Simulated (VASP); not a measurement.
# HfW2 (Fd-3m) in VASP: single point with r2SCAN

Aim: the single point of HfW2 with r2SCAN.

Everything below comes from runs of VASP 6.6.1. Logs are shortened: lines on timing, memory, paths and dates and some standing lists are left out, and cuts for length are marked.

## 1. The cell of the first run

The structure is cubic, space group Fd-3m (No. 227). Conventional cell: a = 7.736 Å, b = 7.736 Å, c = 7.736 Å, α = 90.00°, β = 90.00°, γ = 90.00°. Within 4.2 Å of Hf (site symmetry -43m) lie 12 W at 3.21 Å and 4 Hf at 3.35 Å. Within 3.6 Å of W (site symmetry -3m) lie 6 W at 2.74 Å and 6 Hf at 3.21 Å.

## 2. Single point, r2SCAN

Input file POSCAR:

```
HfW2
1.0
    0.0000000000      3.8681746200      3.8681746200
    3.8681746200      0.0000000000      3.8681746200
    3.8681746200      3.8681746200      0.0000000000
Hf W
2 4
Direct
    0.0000000000      0.0000000000      0.0000000000
    0.2500000000      0.2500000000      0.2500000000
    0.6250000000      0.6250000000      0.6250000000
    0.1250000000      0.6250000000      0.6250000000
    0.6250000000      0.6250000000      0.1250000000
    0.6250000000      0.1250000000      0.6250000000
```

Input file INCAR.step1:

```
SYSTEM = HfW2
PREC = Accurate ; ENCUT = 520
ISMEAR = -1 ; SIGMA = 0.1
LREAL = .False. ; LASPH = .True.
NELM = 100 ; NBANDS = 47
GGA = PE ; ALGO = Normal
EDIFF = 1E-4 ; LWAVE = .True.
LCHARG = .False.
```

Input file INCAR.step2:

```
SYSTEM = HfW2
PREC = Accurate ; ENCUT = 520
EDIFF = 1E-7 ; ISMEAR = -1
SIGMA = 0.1 ; LREAL = .False.
LASPH = .True. ; NELM = 100
ALGO = Normal ; ISIF = 2
LWAVE = .False. ; LCHARG = .False.
METAGGA = R2SCAN ; LMIXTAU = .True.
NBANDS = 47 ; ISTART = 1
```

Input file KPOINTS:

```
regular mesh
0
Gamma
  8 8 8
  0 0 0
```

Potentials or basis: VASP PAW PBE potentials, release 64 (Hf_pv, W_sv).

Started as:

```bash
$ cat potpaw_PBE.64/Hf_pv/POTCAR potpaw_PBE.64/W_sv/POTCAR > POTCAR
$ cp INCAR.step1 INCAR
$ mpirun -np 1 vasp_std > vasp.out
$ cp INCAR.step2 INCAR
$ mpirun -np 1 vasp_std > vasp.out
```

OUTCAR:

```text
SYSTEM = HfW2
   PREC = Accurate
   ENCUT = 520
   EDIFF = 1E-7
   ISMEAR = -1
   LREAL = .False.
   LASPH = .True.
   NELM = 100
   ISIF = 2
   METAGGA = R2SCAN
   ISTART = 1

 ion  position               nearest neighbor table
   1  0.000  0.000  0.000-   3 3.21   5 3.21   6 3.21   3 3.21   4 3.21   5 3.21   3 3.21   4 3.21
                             6 3.21   4 3.21   5 3.21   6 3.21   2 3.35   2 3.35   2 3.35   2 3.35
   2  0.250  0.250  0.250-   4 3.21   5 3.21   6 3.21   3 3.21   4 3.21   6 3.21   3 3.21   4 3.21
                             5 3.21   3 3.21   5 3.21   6 3.21   1 3.35   1 3.35   1 3.35   1 3.35
   3  0.625  0.625  0.625-   4 2.74   5 2.74   6 2.74   5 2.74   6 2.74   4 2.74   1 3.21   2 3.21
                             1 3.21   2 3.21   1 3.21   2 3.21
   4  0.125  0.625  0.625-   3 2.74   5 2.74   6 2.74   3 2.74   5 2.74   6 2.74   2 3.21   1 3.21
                             1 3.21   2 3.21   2 3.21   1 3.21
   5  0.625  0.625  0.125-   3 2.74   3 2.74   4 2.74   6 2.74   6 2.74   4 2.74   1 3.21   2 3.21
                             1 3.21   2 3.21   1 3.21   2 3.21
   6  0.625  0.125  0.625-   3 2.74   5 2.74   3 2.74   4 2.74   5 2.74   4 2.74   2 3.21   1 3.21
                             2 3.21   2 3.21   1 3.21   1 3.21

  LATTYP: Found a face centered cubic cell.
 ALAT       =     7.7363492400

  Lattice vectors:

 A1 = (   0.0000000000,   3.8681746200,   3.8681746200)
 A2 = (   3.8681746200,   0.0000000000,   3.8681746200)
 A3 = (   3.8681746200,   3.8681746200,   0.0000000000)

Analysis of symmetry for initial positions (statically):
=====================================================================
 Subroutine PRICEL returns:
 Original cell was already a primitive cell.

 Routine SETGRP: Setting up the symmetry group for a
 face centered cubic supercell.

 Subroutine GETGRP returns: Found 48 space group operations
 (whereof 24 operations were pure point group operations)
 out of a pool of 48 trial point group operations.

The static configuration has the point symmetry T_d .
 The point group associated with its full space group is O_h .

Analysis of symmetry for dynamics (positions and initial velocities):
=====================================================================
 Subroutine PRICEL returns:
 Original cell was already a primitive cell.

 Routine SETGRP: Setting up the symmetry group for a
 face centered cubic supercell.

 Subroutine GETGRP returns: Found 48 space group operations
 (whereof 24 operations were pure point group operations)
 out of a pool of 48 trial point group operations.

The dynamic configuration has the point symmetry T_d .
 The point group associated with its full space group is O_h .

 Subroutine INISYM returns: Found 48 space group operations
[... 107 lines left out ...]
   EDIFFG = 0.1E-05   stopping-criterion for IOM
   NSW    =      0    number of steps for IOM
   IBRION =     -1    ionic relax: 0-MD 1-quasi-New 2-CG
   NFREE  =      0    steps in history (QN), initial steepest desc. (CG)
   ISIF   =      2    stress and relaxation
   ISYM   =      2    0-nonsym 1-usesym 2-fastsym
   POTIM  = 0.5000    time-step for ionic-motion
   TEBEG  =    0.0;   TEEND  =   0.0 temperature during run
   PSTRESS=    0.0 pullay stress
   NELECT =      76.0000    total number of electrons
   NUPDOWN=      -1.0000    fix difference up-down
   EMIN   =  10.00;   EMAX   =-10.00  energy-range for DOS
   EFERMI =   0.00;   METHOD = LEGACY
   ISMEAR =    -1;   SIGMA  =   0.10  broadening in eV -4-tet -1-fermi 0-gaus
   EFERMI_NEDOS =   21; number of points for ismear=-14 and -15
   IALGO  =     38    algorithm
   IMIX   =      4    mixing-type and parameters
     AMIX     =   0.40;   BMIX     =  1.00
     AMIX_MAG =   1.60;   BMIX_MAG =  1.00
  volume/ion in A,a.u.               =      19.29       130.19
  Fermi-wavevector in a.u.,A,eV,Ry     =   1.422864  2.688822 27.545553  2.024541
  Thomas-Fermi vector in A             =   2.543522
   LORBIT       =      0    0 simple, 1 ext, 2 COOP (PROOUT), +10 PAW based schemes
   METAGGA = R2SCAN    functional components
   LHFCALC =     F    Hartree Fock is set to
   AEXX    =    0.0000 exact exchange contribution
   IVDW    =     0    specifies the selected vdW correction
   LEPSILON=     F    determine dielectric tensor
   LRPA    =     F    only Hartree local field effects (RPA)
 non-spin polarized calculation
  energy-cutoff  :      520.00
  volume of cell :      115.76
 maximum number of plane-waves:      3142
 NGX is ok and might be reduce to    42
   NGX = 21   NGY = 21   NGZ = 21

 number of electron      75.9999991 magnetization

 Free energy of the ion-electron system (eV)
  ---------------------------------------------------
  ext. energy  EPLUGINS =         0.00000000
  ---------------------------------------------------
  free energy    TOTEN  =      -296.54558317 eV

  energy without entropy =     -296.46483646  energy(sigma->0) =     -296.50520981

 E-fermi :   7.2867     XC(G=0): -13.4050

 val. band max:        7.2860739815   @ k =   0.0000   0.0000   0.0000
 cond. band min:       7.3082810175   @ k =   0.5000   0.3750   0.0000
 fundamental gap:      0.0222070360
 Fermi energy:         7.2866589512

 k-point     1 :       0.0000    0.0000    0.0000
  band No.  band energies     occupation
      1     -68.2344      2.00000
      2     -68.0993      2.00000
      3     -68.0993      2.00000
      4     -68.0993      2.00000
      5     -32.6933      2.00000
      6     -32.0704      2.00000
[... 1189 lines left out ...]
     46      10.4240      0.00000
     47      10.6402      0.00000

 [... further k-points ...]
[... 5 lines left out ...]
  --------------------------------------------------------------------------------------
  -------------------------------------------------------------------------------------
  Total       -8.8210573     -8.8210573     -8.8210573      0.0000000      0.0000000     -0.0000000
  in kB     -122.0908215   -122.0908215   -122.0908215      0.0000000      0.0000000     -0.0000000
  external PRESSURE =    -122.0908215 kB  Pullay stress =       0.0000000 kB

 VOLUME and BASIS-vectors are now :
 -----------------------------------------------------------------------------
  energy-cutoff  :      520.00
  volume of cell :      115.76
      direct lattice vectors                 reciprocal lattice vectors
     0.000000000  3.868174620  3.868174620    -0.129259935  0.129259935  0.129259935
     3.868174620  0.000000000  3.868174620     0.129259935 -0.129259935  0.129259935
     3.868174620  3.868174620  0.000000000     0.129259935  0.129259935 -0.129259935

 POSITION                                       TOTAL-FORCE (eV/Angst)
 -----------------------------------------------------------------------------------
      0.00000      0.00000      0.00000         0.000000     -0.000000     -0.000000
      1.93409      1.93409      1.93409        -0.000000      0.000000      0.000000
      4.83522      4.83522      4.83522         0.000000     -0.000000      0.000000
      4.83522      2.90113      2.90113         0.000000     -0.000000     -0.000000
      2.90113      2.90113      4.83522         0.000000     -0.000000     -0.000000
      2.90113      4.83522      2.90113         0.000000     -0.000000      0.000000
 -----------------------------------------------------------------------------------
    total drift:                                0.000000      0.000000      0.000000

  FREE ENERGIE OF THE ION-ELECTRON SYSTEM (eV)
  ---------------------------------------------------
  free  energy   TOTEN  =      -296.5455831661 eV

  energy  without entropy=     -296.4648364578  energy(sigma->0) =     -296.50520981
```

Wall time 8.8 min (1 thread of Intel Xeon Platinum 8488C (Sapphire Rapids), shared host); peak memory 0.36 GiB.

What came out:

* Free energy: -296.5456 eV
* Pressure: -12.2 GPa
* Band gap on the k mesh: zero (bands 38 and 39 overlap by 1.77 eV)

Caveat: the cell stands under tension; the PAW data sets were made with another functional, which shifts forces and pressure a little; spin-orbit coupling is left out, which moves the levels of the heavy elements.

The gap in the log of VASP goes by the Fermi energy; the results here count the filled bands.